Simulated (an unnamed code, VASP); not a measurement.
# AlAs: VASP beside the unnamed code, part 2 of 2

Wanted: the spread between two codes on one cell, functional and k mesh.  The cell comes out of the VASP series on this material, whose earlier steps may have relaxed, scaled or displaced it; both programs get it as it stands.

VASP 6.6.1 and the unnamed code.

So far. Step 4 (Differences): The walks stopped with -0.04 GPa left in the unnamed code and 0.00 GPa in VASP; each walk ends within a tolerance, so the volume difference is uncertain by about these residues over the bulk modulus, most in soft cells.

## 5. The unnamed code: zone-centre phonons, RPBE

Level of this step: the unnamed code beside VASP: Kohn-Sham DFT, plane waves, RPBE (unnamed code).

Second derivatives magnify differences that forces hide, and they need a tight electronic threshold. The cell compared in this pair holds 48.10 Å³, against 44.63 Å³ for the pair before.

File input.yaml:

```yaml
crystal:
  lattice:
    - [0.0, 2.8865367853, 2.8865367853]
    - [2.8865367853, 0.0, 2.8865367853]
    - [2.8865367853, 2.8865367853, 0.0]
  atoms:
    - { symbol: As, position: [0.75, 0.75, 0.75] }
    - { symbol: Al, position: [0.0, 0.0, 0.0] }
hamiltonian:
  xc: rpbe
  pseudopotentials: { kind: paw }
kpoints:
  mp_grid: { grid: [10, 10, 10] }
scf:
  occupations: { method: fixed }
phonons:
  method: dfpt
  qpoints: [[0, 0, 0]]
  dielectric: true
  rigid_motions: translations
```

The run is started by

```
> dft run input.yaml --threads 4 --pin off --max-ram 9216MiB --backend cpu --events-out ev --progress --plain --runs-dir out
```

Numbers of over 12 decimals in the logs are rounded to 6 here.

The log of the run:

```text
[...]
Crystal: 2 atoms, lattice volume = 48.102 Å³
Basis set: ecut = 420 eV, 941 PW (Γ), exchange–correlation on 60×60×60 points (8 copies of the dense FFT grid, shifted against one another)
Bands: 13, of which v1, the nominal top of the filled ones, is band 9 counted from 1 (8 counted from 0)
Symmetry: 24 space group operations
k-points: 171 of 1000 (irreducible under 4 space group operations, time reversal used)
[...]
375.79      1             5.4826
  optical modes at Γ + LO–TO along q̂ = [0.0000, 0.0000, 1.0000]:
      ω (cm⁻¹)  modes    IR ((D/Å)²/amu)
        339.68      2            10.9652
        375.79      1             5.4826
--- Phonons (arbitrary-q DFPT): 1 explicit q-point ---
  q = [0, 0, 0] (of the zone-centre solve; hermiticity 4.86e-7, symmetrization 3.54e-13): -0.00 -0.00 -0.00 339.68 339.68 339.68
  sum rule: each row above includes the acoustic sum rule's correction from the zone centre's row sums; it moved no ω² by more than (0.48 cm⁻¹)²
[key lines of the parts left out:]
SCF converged after 7 iterations
Free energy (F): -5403.431304 eV
Fermi energy:    5.832055 eV
```

Wall time 25 s (4 threads of Arm Neoverse V1, shared host); peak memory 0.71 GiB.

## 6. VASP: zone-centre phonons, RPBE

The same cell, functional and mesh now go to VASP, with its own data sets and cutoff.

File INCAR:

```
SYSTEM = AlAs
PREC = Accurate
ENCUT = 450
EDIFF = 1E-08
NELM = 100
ISMEAR = 0
SIGMA = 0.03
LREAL = .FALSE.
ALGO = Normal
GGA = RP
NBANDS = 10
LORBIT = 11
LWAVE = .FALSE.
LCHARG = .FALSE.
KPAR = 8
IBRION = 8
LEPSILON = .TRUE.
LPEAD = .TRUE.
ISIF = 2
```

File POSCAR:

```
AlAs
1.0
    0.0000000000      2.8865367853      2.8865367853
    2.8865367853      0.0000000000      2.8865367853
    2.8865367853      2.8865367853      0.0000000000
As Al
1 1
Direct
    0.7500000000      0.7500000000      0.7500000000
    0.0000000000      0.0000000000      0.0000000000
```

File KPOINTS:

```
Automatic mesh
0
Gamma
10 10 10
0 0 0
```

PAW data sets: As and Al (PBE family, release 64).

The run is started by

```
> mpirun -np 8 vasp_std
```

The log of the run:

```text
[banner, memory and clock lines left out]
running    8 mpi-ranks, on    1 nodes
[...]
[... a notice as in an earlier step ...]

 [... a notice as in an earlier step ...]

 LDA part: xc-table for (Slater+PW92), standard interpolation
 POSCAR, INCAR and KPOINTS ok, starting setup
[...]
entering main loop
       N       E                     dE             d eps       ncg     rms          rms(c)
DAV:   1     0.125776733105E+02    0.12578E+02   -0.27755E+03   956   0.528E+02
DAV:   2    -0.816029963471E+01   -0.20738E+02   -0.19999E+02  1214   0.840E+01
DAV:   3    -0.898048157391E+01   -0.82018E+00   -0.81913E+00  1176   0.177E+01
DAV:   4    -0.898658320242E+01   -0.61016E-02   -0.61013E-02  1112   0.177E+00
[...]
DAV:  13    -0.882101775484E+01   -0.20515E-06   -0.27747E-06  1062   0.811E-03    0.175E-03
DAV:  14    -0.882101785073E+01   -0.95900E-07   -0.13380E-07  1062   0.227E-03    0.134E-03
DAV:  15    -0.882101785211E+01   -0.13800E-08   -0.21708E-08  1062   0.786E-04
[...]
RMM:  11    -0.450189968311E-01   -0.75444E-08   -0.12758E-08  5991   0.209E-05    0.139E-06
 first order change of Fermi-energy  -0.62710E-02
 force on displaced ion       1 direction 1 :  -8.453   0.000   0.000
 Born effective charge ion    1 direction 1 :  -2.166   0.000   0.000
 Linear response progress:
  Degree of freedom:   2/  2
       N       E                     dE             d eps       ncg     rms          rms(c)
RMM:   1    -0.701394658259E-02   -0.70139E-02    0.17175E-03  8187   0.543E-01
RMM:   2    -0.595178691322E-02    0.10622E-02   -0.61841E-04  5312   0.139E-01    0.446E-02
RMM:   3    -0.585766690946E-02    0.94120E-04   -0.31439E-05  5562   0.347E-02    0.287E-02
RMM:   4    -0.576792681899E-02    0.89740E-04   -0.67292E-05  5325   0.400E-02    0.232E-03
[...]
RMM:   8    -0.574484093454E-02    0.15117E-06   -0.18626E-08  5709   0.359E-04    0.319E-05
RMM:   9    -0.574478374846E-02    0.57186E-07    0.43272E-08  5829   0.971E-05    0.117E-05
RMM:  10    -0.574478372389E-02    0.24572E-10    0.10231E-08  5927   0.357E-05    0.183E-06
 first order change of Fermi-energy   0.65339E-02
 force on displaced ion       2 direction 1 :  -8.453   0.000   0.000
 Born effective charge ion    2 direction 1 :   2.164   0.000   0.000
 Born effective charges drift removed
 Linear response finished
```

From OUTCAR (step 6):

```text
  Total        0.0035488      0.0035488      0.0035488     -0.0000000      0.0000000     -0.0000000
  in kB        0.1182047      0.1182047      0.1182047     -0.0000000      0.0000000     -0.0000000
  external PRESSURE =       0.1182047 kB  Pullay stress =       0.0000000 kB

 POSITION                                       TOTAL-FORCE (eV/Angst)
 -----------------------------------------------------------------------------------
      4.32981      4.32981      4.32981        -0.000000     -0.000000     -0.000000
      0.00000      0.00000      0.00000         0.000000      0.000000      0.000000
 -----------------------------------------------------------------------------------
    total drift:                                0.000000      0.000000      0.000000

 MACROSCOPIC STATIC DIELECTRIC TENSOR (including local field effects in DFT)
 ------------------------------------------------------
           9.369850    -0.000000     0.000000
          -0.000000     9.369850     0.000000
          -0.000000    -0.000000     9.369850
 ------------------------------------------------------

 MACROSCOPIC STATIC DIELECTRIC TENSOR IONIC CONTRIBUTION
 ------------------------------------------------------
           2.089368     0.000000     0.000000
           0.000000     2.089368     0.000000
           0.000000     0.000000     2.089368
 ------------------------------------------------------

[... 1 part as in an earlier step ...]

[... 1 further part left out ...]
```

Energies printed during the response cycles are not total energies of the cell. The dielectric response converges more slowly with the mesh than energies do, so tensor and charges may still move on a finer one.

## 7. Side by side

Compared:

| quantity | unnamed code | VASP | difference |
| --- | --- | --- | --- |
| ε∞ xx | 9.41 | 9.37 | +0.42 % |
| ε∞ yy | 9.41 | 9.37 | +0.42 % |
| ε∞ zz | 9.41 | 9.37 | +0.42 % |
| Born charge of As1 (mean of the diagonal) (e) | -2.17 | -2.17 | 0.00 |
| Born charge of Al2 (mean of the diagonal) (e) | 2.17 | 2.17 | 0.00 |
| mode 4 to 6 (cm⁻¹) | 339.7 | 340.4 | -0.21 % |

## 8. Summary of results

```yaml
difference_in_volume_relaxation_of_cell_and_atoms_pbesol_with_d3_bj: -0.33 %
difference_in_mode_4_to_6_zone_centre_phonons_rpbe: -0.21 %
```

In words: The difference in volume is -0.33 % (relaxation of cell and atoms, PBEsol with D3(BJ)), within the 1.2 % picked in this series as the mark of a large difference, as far as the stopping tolerances let one tell. How closely two codes agree says nothing of how well the functional describes the real material.

[Lines on the potential files, build, host, timing and source positions are cut from VASP's logs without a mark.]

[Logs are printed without paths, hosts, clocks, repeated set-up lines and the standing remarks that a program may print on its own settings, such as how far it seeks lower states.]

[Hosts, paths, dates, database ids (printed as entryN), source tags and the programs' standing remarks are cut or masked in the printed files.]
